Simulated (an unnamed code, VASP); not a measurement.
# Cross-check of KAsO3 (P-1) between VASP and the unnamed code, part 2 of 3

Wanted: the spread between two codes on one cell, functional and k mesh. Of the first pair: The structure shown is the start of the unnamed-code relaxation below; VASP solves that cell, so the two are compared at the walk's first step.

VASP 6.6.1 and the unnamed code.

So far: The starting structure; the unnamed code: relaxation, LDA.

**3. VASP: single point, LDA, start cell, pair 1**

Level of this step: LDA; plane waves and PAW (K_sv, As, O) (VASP).

The same cell, functional (in two slightly different forms), mesh and smearing now go to VASP, with its own data sets.

Lines of VASP's logs that name or quote its potential files are left out.

INCAR

```
SYSTEM = KAsO3
PREC = Accurate
ENCUT = 520
EDIFF = 1E-06
NELM = 120
ISMEAR = -1
SIGMA = 0.01
LREAL = .FALSE.
ALGO = Normal
GGA = PW92
NBANDS = 120
LORBIT = 11
LWAVE = .FALSE.
LCHARG = .FALSE.
ISIF = 2
LASPH = .TRUE.
GGA_COMPAT = .FALSE.
EFERMI = MIDGAP
KPAR = 4
```

POSCAR

```
KAsO3
1.0
    7.5598420000      0.0000000000      0.0000000000
    2.1938070000      7.2382190000      0.0000000000
    3.7401690000     -0.3306070000      9.6122020000
K As O
6 6 18
Direct
    0.0901706005      0.8950388349      0.1620023175
    0.9098293995      0.1049611651      0.8379976825
    0.2460384287      0.7620888956      0.4969354056
    0.7539615713      0.2379111044      0.5030645943
    0.7258429050      0.5401491763      0.1649300545
    0.2741570950      0.4598508237      0.8350699455
    0.5286008831      0.0190053159      0.1991537943
    0.4713991169      0.9809946841      0.8008462057
    0.2712215021      0.2638521359      0.4754150506
    0.7287784979      0.7361478640      0.5245849494
    0.1687397206      0.3590109298      0.2052005357
    0.8312602794      0.6409890702      0.7947994643
    0.4075983625      0.8609141466      0.2353402477
    0.5924016375      0.1390858534      0.7646597523
    0.7645321758      0.9607325316      0.1017536357
    0.2354678242      0.0392674684      0.8982463644
    0.5017333098      0.1272036790      0.3561935652
    0.4982666902      0.8727963210      0.6438064348
    0.4112174272      0.2120785498      0.1202212563
    0.5887825728      0.7879214502      0.8797787437
    0.1147961230      0.1400668188      0.5432350465
    0.8852038770      0.8599331812      0.4567649535
    0.3337215420      0.3820793326      0.5709313017
    0.6662784580      0.6179206674      0.4290686983
    0.1938950841      0.4276436787      0.3577619363
    0.8061049159      0.5723563213      0.6422380637
    0.9998941630      0.2467037211      0.2448361988
    0.0001058370      0.7532962789      0.7551638012
    0.1430421630      0.5408557123      0.1082284788
    0.8569578370      0.4591442877      0.8917715212
```

KPOINTS

```
Automatic mesh
0
Gamma
4 4 3
0 0 0
```

Potentials, in the order of the species: K_sv, As and O (LDA family, release 64).

On the command line:

```console
> mpirun -np 4 vasp_std
```

Numbers of over 12 decimals in the logs are rounded to 6 here.

Output:

```text
[banner, memory and clock lines left out]
running    4 mpi-ranks, on    1 nodes
 distrk:  each k-point on    1 cores,    4 groups
 distr:  one band on    1 cores,    1 groups

 POSCAR found type information on POSCAR K AsO
 POSCAR found :  3 types and      30 ions
|                                                                             |
|               ----> ADVICE to this user running VASP <----                  |
|                                                                             |
|     You have a (more or less) 'large supercell' and for larger cells it     |
|     might be more efficient to use real-space projection operators.         |
|     Therefore, try LREAL= Auto in the INCAR file.                           |
|     Mind: For very accurate calculation, you might also keep the            |
|     reciprocal projection scheme (i.e. LREAL=.FALSE.).                      |
|                                                                             |

|                                                                             |
|               ----> ADVICE to this user running VASP <----                  |
|                                                                             |
|     You enforced a specific xc type in the INCAR file but a different       |
|     [... a line on the potential file left out ...]
|     I HOPE YOU KNOW WHAT YOU ARE DOING!                                     |
|                                                                             |

 LDA part: xc-table for (Slater(with rela. corr.)+PW92), standard interpolation
 POSCAR, INCAR and KPOINTS ok, starting setup
 FFT: planning ... GRIDC
 FFT: planning ... GRID_SOFT
 FFT: planning ... GRID
 WAVECAR not read
 entering main loop
       N       E                     dE             d eps       ncg     rms          rms(c)
DAV:   1     0.156156172096E+04    0.15616E+04   -0.95252E+04  6240   0.148E+03
DAV:   2    -0.554430739777E+02   -0.16170E+04   -0.15630E+04  7680   0.401E+02
DAV:   3    -0.212696001660E+03   -0.15725E+03   -0.15575E+03  7888   0.121E+02
DAV:   4    -0.218664438909E+03   -0.59684E+01   -0.59452E+01  8904   0.259E+01
DAV:   5    -0.219029971214E+03   -0.36553E+00   -0.36534E+00 10736   0.404E+00    0.367E+01
DAV:   6    -0.188196995444E+03    0.30833E+02   -0.13454E+02  7640   0.323E+01    0.160E+01
DAV:   7    -0.188008027227E+03    0.18897E+00   -0.11300E+01  7656   0.994E+00    0.867E+00
DAV:   8    -0.187516039906E+03    0.49199E+00   -0.13280E+00  7848   0.363E+00    0.348E+00
DAV:   9    -0.187382818410E+03    0.13322E+00   -0.21164E-01  8984   0.233E+00    0.880E-01
DAV:  10    -0.187382168813E+03    0.64960E-03   -0.53389E-02  7400   0.713E-01    0.352E-01
DAV:  11    -0.187382313305E+03   -0.14449E-03   -0.12124E-02  9208   0.390E-01    0.158E-01
DAV:  12    -0.187382342585E+03   -0.29280E-04   -0.24080E-03  7936   0.224E-01    0.597E-02
DAV:  13    -0.187382389134E+03   -0.46549E-04   -0.60400E-04  7608   0.782E-02    0.296E-02
DAV:  14    -0.187382378542E+03    0.10592E-04   -0.11006E-04  7840   0.343E-02    0.135E-02
DAV:  15    -0.187382377865E+03    0.67741E-06   -0.31479E-05  8976   0.231E-02    0.697E-03
DAV:  16    -0.187382377908E+03   -0.43567E-07   -0.73173E-06  7392   0.991E-03
   1 F= -.18738238E+03 E0= -.18738238E+03  d E =0.000000E+00
```

Hardware: 4 MPI ranks of Intel Xeon Platinum 8375C at 2.90GHz (Ice Lake), shared host.

Parts of OUTCAR (step 3):

```text
ion  position               nearest neighbor table
   1  0.090  0.895  0.162-  15 2.65  29 2.66  27 2.67  13 2.71  16 2.81
   2  0.910  0.105  0.838-  16 2.65  30 2.66  28 2.67  14 2.71  15 2.81
   3  0.246  0.762  0.497-  28 2.65  13 2.68  21 2.76  22 2.79  23 2.87  24 2.87
   4  0.754  0.238  0.503-  27 2.65  14 2.68  22 2.76  21 2.79  24 2.87  23 2.87
   5  0.726  0.540  0.165-  24 2.68  30 2.68  13 2.79  27 2.86
   6  0.274  0.460  0.835-  23 2.68  29 2.68  14 2.79  28 2.86
   7  0.529  0.019  0.199-  15 1.64  13 1.65  19 1.78  17 1.79
   8  0.471  0.981  0.801-  16 1.64  14 1.65  20 1.78  18 1.79
   9  0.271  0.264  0.475-  23 1.65  21 1.65  17 1.79  25 1.79
  10  0.729  0.736  0.525-  24 1.65  22 1.65  18 1.79  26 1.79
  11  0.169  0.359  0.205-  29 1.65  27 1.65  19 1.78  25 1.78
  12  0.831  0.641  0.795-  30 1.65  28 1.65  20 1.78  26 1.78
  13  0.408  0.861  0.235-   7 1.65   3 2.68   1 2.71   5 2.79
  14  0.592  0.139  0.765-   8 1.65   4 2.68   2 2.71   6 2.79
  15  0.765  0.961  0.102-   7 1.64   1 2.65   2 2.81
  16  0.235  0.039  0.898-   8 1.64   2 2.65   1 2.81
  17  0.502  0.127  0.356-   7 1.79   9 1.79
  18  0.498  0.873  0.644-   8 1.79  10 1.79
  19  0.411  0.212  0.120-  11 1.78   7 1.78
  20  0.589  0.788  0.880-  12 1.78   8 1.78
  21  0.115  0.140  0.543-   9 1.65   3 2.76   4 2.79
  22  0.885  0.860  0.457-  10 1.65   4 2.76   3 2.79
  23  0.334  0.382  0.571-   9 1.65   6 2.68   3 2.87   4 2.87
  24  0.666  0.618  0.429-  10 1.65   5 2.68   4 2.87   3 2.87
  25  0.194  0.428  0.358-  11 1.78   9 1.79
  26  0.806  0.572  0.642-  12 1.78  10 1.79
  27  1.000  0.247  0.245-  11 1.65   4 2.65   1 2.67   5 2.86
  28  0.000  0.753  0.755-  12 1.65   3 2.65   2 2.67   6 2.86
  29  0.143  0.541  0.108-  11 1.65   1 2.66   6 2.68
  30  0.857  0.459  0.892-  12 1.65   2 2.66   5 2.68

  LATTYP: Found a triclinic cell.
 ALAT       =     7.5633724915
 B/A-ratio  =     2.2624865437
 C/A-ratio  =     0.9995332120
 COS(alpha) =     0.0331895778
 COS(beta)  =     0.2900567177
 COS(gamma) =     0.8007483832

 Subroutine GETGRP returns: Found  2 space group operations
 (whereof  2 operations were pure point group operations)

The static configuration has the point symmetry S_2 .

 Found     26 irreducible k-points:

   k-points           NKPTS =     26   k-points in BZ     NKDIM =     26   number of bands    NBANDS=    120

   dimension x,y,z NGX =    56 NGY =   56 NGZ =   80
   dimension x,y,z NGXF=   112 NGYF=  112 NGZF=  160

   ENCUT  =  520.0 eV  38.22 Ry    6.18 a.u.  14.06 14.06 19.19*2*pi/ulx,y,z

   NELECT =     192.0000    total number of electrons

 k-points in reciprocal lattice and weights: Automatic mesh
   0.00000000  0.00000000  0.00000000       0.021
   0.25000000 -0.00000000 -0.00000000       0.042
   0.50000000 -0.00000000 -0.00000000       0.021
   0.00000000  0.25000000  0.00000000       0.042
   0.25000000  0.25000000 -0.00000000       0.042
   0.50000000  0.25000000  0.00000000       0.042
  -0.25000000  0.25000000  0.00000000       0.042
   0.00000000  0.50000000  0.00000000       0.021
   0.25000000  0.50000000  0.00000000       0.042
[...]
0.50000000 -0.25000000  0.33333333       0.042
  -0.25000000 -0.25000000  0.33333333       0.042

 average (electrostatic) potential at core
       1 -34.0504       2 -34.0504       3 -34.2031       4 -34.2031       5 -34.8411
       6 -34.8411       7 -59.0010       8 -59.0010       9 -59.0301      10 -59.0301
      11 -59.0478      12 -59.0478      13 -75.1073      14 -75.1073      15 -75.0996
      16 -75.0996      17 -76.6975      18 -76.6975      19 -76.7372      20 -76.7372
      21 -75.1221      22 -75.1221      23 -75.1846      24 -75.1846      25 -76.7470
      26 -76.7470      27 -75.1000      28 -75.1000      29 -75.2098      30 -75.2098

 E-fermi :   0.4443

 k-point     1 :       0.0000    0.0000    0.0000
  band No.  band energies     occupation
    ...
     92      -1.4362      2.00000
     93      -1.3695      2.00000
     94      -1.2575      2.00000
     95      -1.2528      2.00000
     96      -1.1934      2.00000
     97       2.0819      0.00000
     98       3.2242      0.00000
     99       4.0138      0.00000
    100       4.2196      0.00000
    101       4.2978      0.00000
    ...

 k-point     2 :       0.2500   -0.0000   -0.0000
  band No.  band energies     occupation
    ...
     92      -1.3912      2.00000
     93      -1.3438      2.00000
     94      -1.3058      2.00000
     95      -1.2564      2.00000
     96      -1.2251      2.00000
     97       2.3895      0.00000
     98       3.1883      0.00000
     99       4.0469      0.00000
    100       4.1511      0.00000
    101       4.2257      0.00000
    ...

 k-point     3 :       0.5000   -0.0000   -0.0000
  band No.  band energies     occupation
    ...
     92      -1.3792      2.00000
     93      -1.3331      2.00000
     94      -1.3221      2.00000
     95      -1.2853      2.00000
     96      -1.2569      2.00000
     97       2.8859      0.00000
     98       2.9951      0.00000
     99       3.9830      0.00000
    100       4.0262      0.00000
    101       4.3188      0.00000
    ...

  Total       -3.8688140     -4.2415277     -4.7172604      0.7835221     -0.2482454     -0.2539829
  in kB      -11.7847698    -12.9200908    -14.3692171      2.3866818     -0.7561786     -0.7736558
  external PRESSURE =     -13.0246926 kB  Pullay stress =       0.0000000 kB

  energy-cutoff  :      520.00
  volume of cell :      525.98
      direct lattice vectors                 reciprocal lattice vectors
     7.559842000  0.000000000  0.000000000     0.132277897 -0.040091655 -0.052849105
     2.193807000  7.238219000  0.000000000     0.000000000  0.138155532  0.004751792
     3.740169000 -0.330607000  9.612202000     0.000000000  0.000000000  0.104034435

 POSITION                                       TOTAL-FORCE (eV/Angst)
 -----------------------------------------------------------------------------------
      3.25113      6.42493      1.55720        -0.016450      0.045543      0.009636
     10.24268      0.48268      8.05500         0.016450     -0.045543     -0.009636
      5.39051      5.35188      4.77664        -0.038765      0.046836      0.017608
      8.10331      1.55574      4.83556         0.038765     -0.046836     -0.017608
      7.28911      3.85519      1.58534         0.110017      0.065235      0.012648
      6.20471      3.05242      8.02686        -0.110017     -0.065235     -0.012648
      4.78270      0.07172      1.91431        -0.029353      0.000723      0.018790
      8.71112      6.83589      7.69790         0.029353     -0.000723     -0.018790
      4.40736      1.75264      4.56979        -0.054885     -0.026695     -0.004775
      9.08645      5.15497      5.04242         0.054885      0.026695      0.004775
      2.83073      2.53076      1.97243         0.009092     -0.048177      0.071564
     10.66309      4.37685      7.63977        -0.009092      0.048177     -0.071564
      5.85027      6.15368      2.26214        -0.121617     -0.145844      0.072319
      7.64355      0.75393      7.35006         0.121617      0.145844     -0.072319
      8.26798      6.92035      0.97808         0.154497     -0.011427     -0.081705
      5.22584     -0.01274      8.63413        -0.154497      0.011427      0.081705
      5.40431      0.80297      3.42380         0.090030     -0.015208      0.044896
      8.08951      6.10464      6.18840        -0.090030      0.015208     -0.044896
      4.02365      1.49532      1.15559         0.010124      0.005221     -0.079477
      9.47017      5.41229      8.45661        -0.010124     -0.005221      0.079477
      3.20691      0.83424      5.22169        -0.150706     -0.114193      0.065370
     10.28691      6.07337      4.39052         0.150706      0.114193     -0.065370
      5.49647      2.57682      5.48791         0.150042      0.111379      0.086276
      7.99735      4.33079      4.12429        -0.150042     -0.111379     -0.086276
      3.74207      2.97710      3.43888         0.005648      0.098035      0.032442
      9.75174      3.93051      6.17332        -0.005648     -0.098035     -0.032442
      9.01599      1.70475      2.35341        -0.165647     -0.089003      0.065085
      4.47783      5.20286      7.25879         0.165647      0.089003     -0.065085
      2.67270      3.87905      1.04031        -0.028515      0.143061     -0.128660
     10.82112      3.02856      8.57189         0.028515     -0.143061      0.128660
 -----------------------------------------------------------------------------------
    total drift:                               -0.000000      0.000000     -0.000001

  FREE ENERGIE OF THE ION-ELECTRON SYSTEM (eV)
  ---------------------------------------------------
  free  energy   TOTEN  =      -187.3823779084 eV

  energy  without entropy=     -187.3823779084  energy(sigma->0) =     -187.38237791

 total charge
# of ion       s       p       d       tot
------------------------------------------
    1        1.954   5.569   0.028   7.551
    2        1.954   5.569   0.028   7.551
    3        1.954   5.568   0.028   7.550
    4        1.954   5.568   0.028   7.550
    5        1.953   5.565   0.025   7.542
    6        1.953   5.565   0.025   7.542
    7        1.104   1.469   0.425   2.998
    8        1.104   1.469   0.425   2.998
    9        1.105   1.464   0.421   2.990
   10        1.105   1.464   0.421   2.990
   11        1.103   1.474   0.428   3.005
   12        1.103   1.474   0.428   3.005
   13        1.571   3.433   0.000   5.004
   14        1.571   3.433   0.000   5.004
   15        1.573   3.422   0.000   4.994
   16        1.573   3.422   0.000   4.994
   17        1.567   3.473   0.000   5.040
   18        1.567   3.473   0.000   5.040
   19        1.568   3.476   0.000   5.044
   20        1.568   3.476   0.000   5.044
   21        1.573   3.419   0.000   4.992
   22        1.573   3.419   0.000   4.992
   23        1.571   3.427   0.000   4.998
   24        1.571   3.427   0.000   4.998
   25        1.567   3.472   0.000   5.040
   26        1.567   3.472   0.000   5.040
   27        1.572   3.432   0.000   5.004
   28        1.572   3.432   0.000   5.004
   29        1.571   3.433   0.000   5.003
   30        1.571   3.433   0.000   5.003
--------------------------------------------------
tot         46.614 104.189   2.710 153.514

[... 3 further parts left out ...]
```

The run ends at a pressure of -1.30 GPa, with forces up to 0.21 eV/Å.

**4. Side by side**

Known differences besides the potentials themselves: the data sets hold 252 valence electrons in the unnamed code (on its default PAW (the set named soft_2) files) and 192 in VASP; the cutoff is 420 eV in the unnamed code and 520 eV in VASP; VASP's log shows a relativistic correction to its local exchange, the unnamed code's none. Total energies have different zeros and are not compared.

Forces on 8 of the 30 atoms, those with the largest forces and the largest differences (eV/Å; atoms numbered as in POSCAR):

| atom | unnamed code x, y, z | VASP x, y, z |
| --- | --- | --- |
| O15 | -0.272, 0.120, 0.233 | 0.154, -0.011, -0.082 |
| O16 | 0.272, -0.120, -0.233 | -0.154, 0.011, 0.082 |
| O21 | 0.240, 0.183, -0.143 | -0.151, -0.114, 0.065 |
| O22 | -0.240, -0.183, 0.143 | 0.151, 0.114, -0.065 |
| O23 | -0.203, -0.157, -0.214 | 0.150, 0.111, 0.086 |
| O24 | 0.203, 0.157, 0.214 | -0.150, -0.111, -0.086 |
| O29 | 0.022, -0.290, 0.170 | -0.029, 0.143, -0.129 |
| O30 | -0.022, 0.290, -0.170 | 0.029, -0.143, 0.129 |

The forces differ by 207 meV/Å r.m.s., which is 255.6 % of the r.m.s. force of 0.081 eV/Å (both taken over all components).

**5. The unnamed code: relaxation, LDA**

This run makes the geometry at which the two programs are then compared. The cell compared in this pair holds 489.27 Å³, against 525.98 Å³ for the pair before.

The structure compared here is the end of the unnamed-code relaxation.

This is the run of step 2 again, met here at its other cell.

(Part 2 of 3 ends here.)

[Lines on the potential files, build, host, timing and source positions are cut from VASP's logs without a mark.]

[Logs are printed without paths, hosts, clocks, repeated set-up lines and the standing remarks that a program may print on its own settings, such as how far it seeks lower states.]

[Hosts, paths, dates, database ids (printed as entryN), source tags and the programs' standing remarks are cut or masked in the printed files.]

[VASP runs that did not converge can be left out without a line of their own.]
